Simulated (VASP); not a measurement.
**EuAl2Si2: magnetic orders**

Wanted: the lowest of several collinear orders of EuAl2Si2. The start is a cell from a database of measured crystal structures.

Program: VASP 6.6.1. Level of theory: PBE, DFT+U (Eu f 6 eV), spin-polarised, from parallel moments; plane waves and PAW (Eu, Al, Si), in the first sound run; inputs show where later runs differ. Results are calculated unless marked as measured.

Most raw output is cut from this account.

## (1) Set-up

The structure is trigonal, space group P-3m1 (No. 164). The conventional cell has a = 4.181 Å, b = 4.181 Å, c = 7.259 Å, α = 90.00°, β = 90.00°, γ = 120.00°. Nearest to Eu lie 6 Si at 3.07 Å. Nearest to Al lie 4 Si at 2.54 to 2.67 Å. Nearest to Si lie 4 Al at 2.54 to 2.67 Å and 3 Eu at 3.07 Å. Farther neighbours are not listed.

## (2) Magnetic order, 5 atoms, start order ferro

Each run starts from other signs of the moments at the same geometry and cutoff; gentle mixing helps it keep them. Any wave vector in a name is a fraction of the reciprocal vectors of the first cell as typed.

Contents of INCAR:

```
SYSTEM = EuAl2Si2
PREC = Accurate
ENCUT = 420
EDIFF = 1E-06
NELM = 150
ISMEAR = -1
SIGMA = 0.1
LREAL = .FALSE.
ALGO = Normal
GGA = PE
NBANDS = 23
ISPIN = 2
MAGMOM = 7 0 0 0 0
LDAU = .TRUE.
LDAUTYPE = 2
LDAUL = 3 -1 -1
LDAUU = 6 0 0
LDAUJ = 0 0 0
LDAUPRINT = 1
LASPH = .TRUE.
LMAXMIX = 6
AMIX = 0.2
BMIX = 1E-04
AMIX_MAG = 0.8
BMIX_MAG = 1E-04
LORBIT = 11
LWAVE = .FALSE.
LCHARG = .TRUE.
KPAR = 4
```

Contents of POSCAR:

```
EuAl2Si2
1.0
    4.1810000000      0.0000000000      0.0000000000
   -2.0905000000      3.6208522132      0.0000000000
    0.0000000000      0.0000000000      7.2590000000
Eu Al Si
1 2 2
Direct
    0.0000000000      0.0000000000      0.0000000000
    0.3333333333      0.6666666667      0.6298000000
    0.6666666667      0.3333333333      0.3702000000
    0.3333333333      0.6666666667      0.2617000000
    0.6666666667      0.3333333333      0.7383000000
```

Contents of KPOINTS:

```
Automatic mesh
0
Gamma
12 12 6
0 0 0
```

Potentials, in the order of the species: Eu, Al and Si (PBE family, release 64).

Run with:

```bash
$ mpirun -np 4 vasp_std
```

Elapsed: 5.7 min, on 4 MPI ranks of AMD EPYC 7R43, shared host; peak memory 1.8 GiB; 23 min of CPU time.

The cell holds one magnetic atom, so no antiferromagnetic order fits into it.

This step gave:

```yaml
electronic_cycles: 18
electrons: 31
free_energy_toten: -30.66 eV
energy_at_zero_smearing: -30.65 eV
fermi_energy: 5.135 eV
moment_of_the_cell_from_the_last_line_of_the_log: 7.007 μB
metallic: yes
```

Spin moment in the PAW sphere by atom:

```tsv
atom	spin moment in the PAW sphere (μB)
Eu1	6.71
Al2	-0.01
Al3	-0.01
Si4	-0.02
Si5	-0.02
```

Force by atom:

```tsv
atom	x (eV/Å)	y (eV/Å)	z (eV/Å)	size
Eu1	0.000	0.000	0.000	0.000
Al2	0.000	0.000	-0.110	0.110
Al3	0.000	0.000	0.110	0.110
Si4	0.000	0.000	0.560	0.560
Si5	0.000	0.000	-0.560	0.560
```

Spin density in the ac plane at fractional y = 0.333, with atoms of Al and Si within 0.2 Å of it.

Values in units of 1e-2 e/Å³, 24 rows by 14 columns, each cell a mean:
```
 1.6  2.5  3.3  3.0  1.9  1.3  0.7  0.5  0.3  0.2  0.3  0.4  0.7  1.1
 1.3  1.8  2.1  2.0  1.4  1.0  0.6  0.3  0.0 -0.1  0.0  0.2  0.5  0.8
 0.8  1.1  1.2  1.1  0.9  0.6  0.3 -0.1 -0.5 -0.6 -0.5 -0.2  0.2  0.5
 0.5  0.7  0.7  0.7  0.5  0.4  0.0 -0.4 -0.8 -1.0 -0.9 -0.6 -0.1  0.2
 0.3  0.4  0.4  0.4  0.3  0.1 -0.3 -0.6 -0.6 -0.5 -0.6 -0.6 -0.3  0.0
 0.1  0.2  0.3  0.2  0.1 -0.1 -0.4 -0.5 -0.2  0.1 -0.1 -0.4 -0.4 -0.2
 0.0  0.1  0.1  0.1  0.0 -0.2 -0.4 -0.4 -0.2  0.1 -0.1 -0.4 -0.4 -0.3
-0.1  0.0  0.1  0.0 -0.1 -0.2 -0.4 -0.4 -0.2 -0.1 -0.2 -0.3 -0.4 -0.3
-0.1  0.0  0.0  0.0 -0.1 -0.2 -0.3 -0.3 -0.2 -0.1 -0.2 -0.3 -0.3 -0.2
-0.1  0.0  0.0  0.0 -0.1 -0.1 -0.2 -0.2 -0.1 -0.1 -0.1 -0.2 -0.2 -0.2
 0.0  0.0  0.0  0.0  0.0 -0.1 -0.1 -0.1 -0.1 -0.1 -0.1 -0.1 -0.1 -0.1
 0.0  0.0  0.0  0.0  0.0  0.0  0.0  0.0  0.0  0.0  0.0  0.0  0.0  0.0
 0.0  0.0  0.0  0.0  0.0  0.0  0.0  0.0  0.0  0.0  0.0  0.0  0.0  0.0
-0.1 -0.1  0.0  0.0 -0.1 -0.1 -0.1  0.0  0.0  0.0  0.0  0.0 -0.1 -0.1
-0.1 -0.1  0.0  0.0 -0.1 -0.2 -0.2 -0.1  0.0  0.0  0.0 -0.1 -0.2 -0.2
-0.1  0.0  0.0  0.0 -0.1 -0.2 -0.3 -0.2 -0.1  0.0 -0.1 -0.2 -0.3 -0.2
-0.1  0.0  0.1  0.1 -0.1 -0.2 -0.2 -0.2 -0.1  0.0 -0.1 -0.2 -0.3 -0.2
 0.0  0.1  0.2  0.2  0.0 -0.1 -0.1 -0.1 -0.1  0.0 -0.1 -0.1 -0.1 -0.1
 0.2  0.3  0.4  0.3  0.2  0.1  0.0  0.0  0.1  0.1  0.1  0.0  0.0  0.1
 0.4  0.5  0.6  0.6  0.4  0.3  0.2  0.2  0.2  0.2  0.2  0.2  0.2  0.3
 0.7  1.0  1.1  1.0  0.8  0.6  0.4  0.4  0.3  0.3  0.3  0.3  0.4  0.5
 1.1  1.6  1.9  1.7  1.2  0.9  0.6  0.5  0.4  0.4  0.4  0.4  0.5  0.7
 1.6  2.4  3.1  2.8  1.8  1.2  0.7  0.6  0.5  0.4  0.5  0.5  0.7  1.1
 1.8  3.0  3.9  3.4  2.2  1.3  0.8  0.6  0.4  0.4  0.4  0.5  0.7  1.2
```
Columns run along a (4.2 Å), rows up along c (7.3 Å). Atoms in or near the plane, at fractional coordinates: Al at (0.67, 0.37), Si at (0.67, 0.74).

Valence density in the ac plane at fractional y = 0.333, with atoms of Al and Si within 0.2 Å of it. It is the smooth field of the valence electrons, not physical close to the nuclei.

Ten even steps from '0' (-0.07 e/Å³) to '9' (0.40 e/Å³), each cell a mean:
```
45654333333333
34444334555443
33333456787754
43333468999975
43334589867996
54345699403897
54445799403898
54445689867997
54444578999976
43334457888765
33333456777654
33333345666544
33333445555544
43334454333454
44444554212455
55555565322466
65555665434566
56665555544555
55555544444445
45554433333334
44544332222233
44554322222223
45664322222223
46764322222223
```
Columns run along a (4.2 Å), rows up along c (7.3 Å). Atoms in or near the plane, at fractional coordinates: Al at (0.67, 0.37), Si at (0.67, 0.74).

The largest moment at the end is 6.71 μB, and the moments of the cell sum to 7.01 μB.

## (3) Magnetic order, 10 atoms, start order antiferro q=(0,1/2,0)

This step: PBE, DFT+U (Eu f 6 eV), spin-polarised, from moments of both signs; plane waves and PAW (Eu, Al, Si) (VASP 6.6.1).

System of this step: EuAl2Si2. The structure is trigonal, space group P-3m1 (No. 164). Conventional cell: a = 4.181 Å, b = 4.181 Å, c = 7.259 Å, α = 90.00°, β = 90.00°, γ = 120.00°. Nearest to Eu lie 6 Si at 3.07 Å. Nearest to Al lie 4 Si at 2.54 to 2.67 Å. Nearest to Si lie 4 Al at 2.54 to 2.67 Å and 3 Eu at 3.07 Å. Farther neighbours are not listed.

Edit INCAR of step 2 so:

```diff
@@ -10,5 +10,5 @@
 GGA = PE
-NBANDS = 23
+NBANDS = 43
 ISPIN = 2
-MAGMOM = 7 0 0 0 0
+MAGMOM = 7 -7 0 0 0 0 0 0 0 0
 LDAU = .TRUE.
```

Contents of POSCAR:

```
EuAl2Si2
1.0
    4.1810000000      0.0000000000      0.0000000000
   -4.1810000000      7.2417044264      0.0000000000
    0.0000000000      0.0000000000      7.2590000000
Eu Al Si
2 4 4
Direct
    0.0000000000      0.0000000000      0.0000000000
    0.0000000000      0.5000000000      0.0000000000
    0.3333333333      0.3333333334      0.6298000000
    0.3333333333      0.8333333333      0.6298000000
    0.6666666667      0.1666666666      0.3702000000
    0.6666666667      0.6666666666      0.3702000000
    0.3333333333      0.3333333334      0.2617000000
    0.3333333333      0.8333333333      0.2617000000
    0.6666666667      0.1666666666      0.7383000000
    0.6666666667      0.6666666666      0.7383000000
```

Contents of KPOINTS:

```
Automatic mesh
0
Gamma
12 6 6
0 0 0
```

Run with:

```bash
$ mpirun -np 4 vasp_std
```

The job ended after 24 min (4 MPI ranks; peak memory 5.3 GiB).

The magnetic state follows from one typed start and may not be the lowest.

This step gave:

- electronic cycles: 24
- electrons: 62
- free energy (TOTEN): -61.3158 eV
- energy at zero smearing: -61.2916 eV
- Fermi energy: 5.145 eV

Spin moment in the PAW sphere by atom:

```tsv
atom	spin moment in the PAW sphere (μB)
Eu1	6.71
Eu2	-6.71
Al3	0.00
Al4	0.00
Al5	0.00
Al6	0.00
Si7	0.00
Si8	0.00
Si9	0.00
Si10	0.00
```

Force by atom:

```tsv
atom	x (eV/Å)	y (eV/Å)	z (eV/Å)	size
Eu1	0.000	0.000	0.000	0.000
Eu2	0.000	0.000	0.000	0.000
Al3	0.000	-0.002	-0.111	0.111
Al4	0.000	-0.002	-0.111	0.111
Al5	0.000	0.002	0.111	0.111
Al6	0.000	0.002	0.111	0.111
Si7	0.000	0.001	0.566	0.566
Si8	0.000	0.001	0.566	0.566
Si9	0.000	-0.001	-0.566	0.566
Si10	0.000	-0.001	-0.566	0.566
```

Spin density in the bc plane at fractional x = 0.333, with atoms of Al and Si within 0.2 Å of it.

Ten even steps from '0' (-3.73 × 1e-2 e/Å³) to '9' (3.57 × 1e-2 e/Å³), each cell a mean:
```
79986555443310124455566
67776555444322234445556
66665555444433344445555
55655555544444444445555
55555555555544444445555
55555555555555555555544
55544445555555555555555
55544455555555555555555
55544555554455555544555
55555555544455555444555
55555555544455555445555
55555545455555555555555
55555444555555555555544
55555445555554445555444
55555555555444444445545
55555555544444444444555
66666555444333334445556
78876555443321234445566
79986555443210023445566
```
Columns run along b (8.4 Å), rows up along c (7.3 Å). Atoms in or near the plane, at fractional coordinates: Al at (0.33, 0.63), Al at (0.83, 0.63), Si at (0.33, 0.26), Si at (0.83, 0.26).

Valence density in the bc plane at fractional x = 0.333, with atoms of Al and Si within 0.2 Å of it. It is the smooth field of the valence electrons, not physical close to the nuclei.

Ten even steps from '0' (-0.06 e/Å³) to '9' (0.40 e/Å³), each cell a mean:
```
46653222222356642222223
45543222222345533222223
44543322233345443322233
55554443344455554433344
56655554455556555544555
55556653356655566543466
54455542245554455521355
43344542245443345432345
33334455554433334555554
33333456654333334566654
33334567765433344677764
44345789986543446799976
54456897798644457986897
54457981189644458940598
53346983499643457962697
43335799997533346899986
33334578765433334678764
44543344443345433444433
46653223323356643223223
```
Columns run along b (8.4 Å), rows up along c (7.3 Å). Atoms in or near the plane, at fractional coordinates: Al at (0.33, 0.63), Al at (0.83, 0.63), Si at (0.33, 0.26), Si at (0.83, 0.26).

The largest moment at the end is 6.71 μB, and the moments of the cell sum to 0.00 μB.

## (4) Spin-orbit coupling, axis [0.0, 0.0, 1.0]

This step: PBE, DFT+U (Eu f 6 eV), spin-orbit coupling, spin-polarised from a ferromagnetic start; plane waves and PAW (Eu, Al, Si) (VASP 6.6.1).

System of this step: EuAl2Si2. It takes space group P-3m1 (No. 164, trigonal). Conventional cell: a = 4.181 Å, b = 4.181 Å, c = 7.259 Å, α = 90.00°, β = 90.00°, γ = 120.00°. Nearest to Eu lie 6 Si at 3.07 Å. Al has 4 Si at 2.54 to 2.67 Å nearest. Nearest to Si lie 4 Al at 2.54 to 2.67 Å and 3 Eu at 3.07 Å. Farther neighbours are not listed.

SAXIS turns the moments; symmetry is off, so that every direction uses the same k-points.

Contents of INCAR:

```
SYSTEM = EuAl2Si2
PREC = Accurate
ENCUT = 420
EDIFF = 1E-07
NELM = 150
ISMEAR = -1
SIGMA = 0.1
LREAL = .FALSE.
ALGO = Normal
GGA = PE
LNONCOLLINEAR = .TRUE.
MAGMOM = 0 0 6.711 0 0 -0.006 0 0 -0.006 0 0 -0.023 0 0 -0.023
NBANDS = 42
GGA_COMPAT = .FALSE.
LASPH = .TRUE.
LSORBIT = .TRUE.
LORBMOM = .TRUE.
ISYM = -1
LDAU = .TRUE.
LDAUTYPE = 2
LDAUL = 3 -1 -1
LDAUU = 6 0 0
LDAUJ = 0 0 0
LDAUPRINT = 1
LMAXMIX = 6
AMIX = 0.2
BMIX = 1E-04
AMIX_MAG = 0.8
BMIX_MAG = 1E-04
LORBIT = 11
LWAVE = .FALSE.
LCHARG = .FALSE.
KPAR = 4
SAXIS = 0 0 1
ISIF = 0
```

Contents of POSCAR:

```
EuAl2Si2
1.0
    4.1810000000      0.0000000000      0.0000000000
   -2.0905000000      3.6208522132      0.0000000000
    0.0000000000      0.0000000000      7.2590000000
Eu Al Si
1 2 2
Direct
    0.0000000000      0.0000000000      0.0000000000
    0.3333333333      0.6666666667      0.6298000000
    0.6666666667      0.3333333333      0.3702000000
    0.3333333333      0.6666666667      0.2617000000
    0.6666666667      0.3333333333      0.7383000000
```

Contents of KPOINTS:

```
Automatic mesh
0
Gamma
9 9 4
0 0 0
```

Run with:

```bash
$ mpirun -np 4 vasp_ncl
```

The job ended after 34 min (4 MPI ranks; peak memory 6.5 GiB).

The run was stopped at its time limit, and its numbers are not used.

## (5) Spin-orbit coupling, axis [-1.0, 0.0, 0.0]

Edit INCAR of step 4 so:

```diff
@@ -33,3 +33,3 @@
 KPAR = 4
-SAXIS = 0 0 1
+SAXIS = -1 0 0
 ISIF = 0
```

POSCAR is that of step 4.

KPOINTS is that of step 4.

Run with:

```bash
$ mpirun -np 4 vasp_ncl
```

The job ended after 17 min (4 MPI ranks).

The run was stopped at its time limit, and its numbers are not used.

## (6) Summary

This step: collinear magnetic orders, PBE, DFT+U (Eu f 6 eV); plane waves and PAW (VASP 6.6.1).

This step runs nothing: it gathers the runs above.

Numbers from this step:

| Item | Value |
| --- | --- |
| mean moment in the lowest run | 6.711 μB |

Orders, by row:

```tsv
order	signs	energy above the lowest (meV/magnetic atom)	total moment (μB)	mean moment on carriers (μB)	gap on the mesh (eV)	signs at the end, of the atoms given a moment
ferro	+	0	7.007	6.711	0	+
antiferro q=(0,1/2,0)	+-	3.37	0	6.713	0	+-
```

## (7) Outcome

| Item | Value |
| --- | --- |
| lowest order | fm |
| mean moment in the lowest run | 6.71 μB |

The lowest run started as ferro and holds 6.71 μB on average over the atoms that were given a moment; the next state, from antiferro q=(0,1/2,0), lies 3.4 meV a magnetic atom higher. It ends with the signs + and a net moment of 7.01 μB a cell: all moments parallel. Only these collinear orders were tried, and their comparison leaves spin-orbit coupling out.

[Lines on the potential files, build, host, timing and source positions are cut from VASP's logs without a mark.]

[Logs are printed without paths, hosts, clocks, repeated set-up lines and the standing remarks that a program may print on its own settings, such as how far it seeks lower states.]

[Hosts, paths, dates, database ids (printed as entryN), source tags and the programs' standing remarks are cut or masked in the printed files.]

[Runs that stopped without an error message from VASP are left out.]

[In band tables of VASP the shares of atoms and orbitals are scaled to a sum of 1 inside the atoms' spheres.]
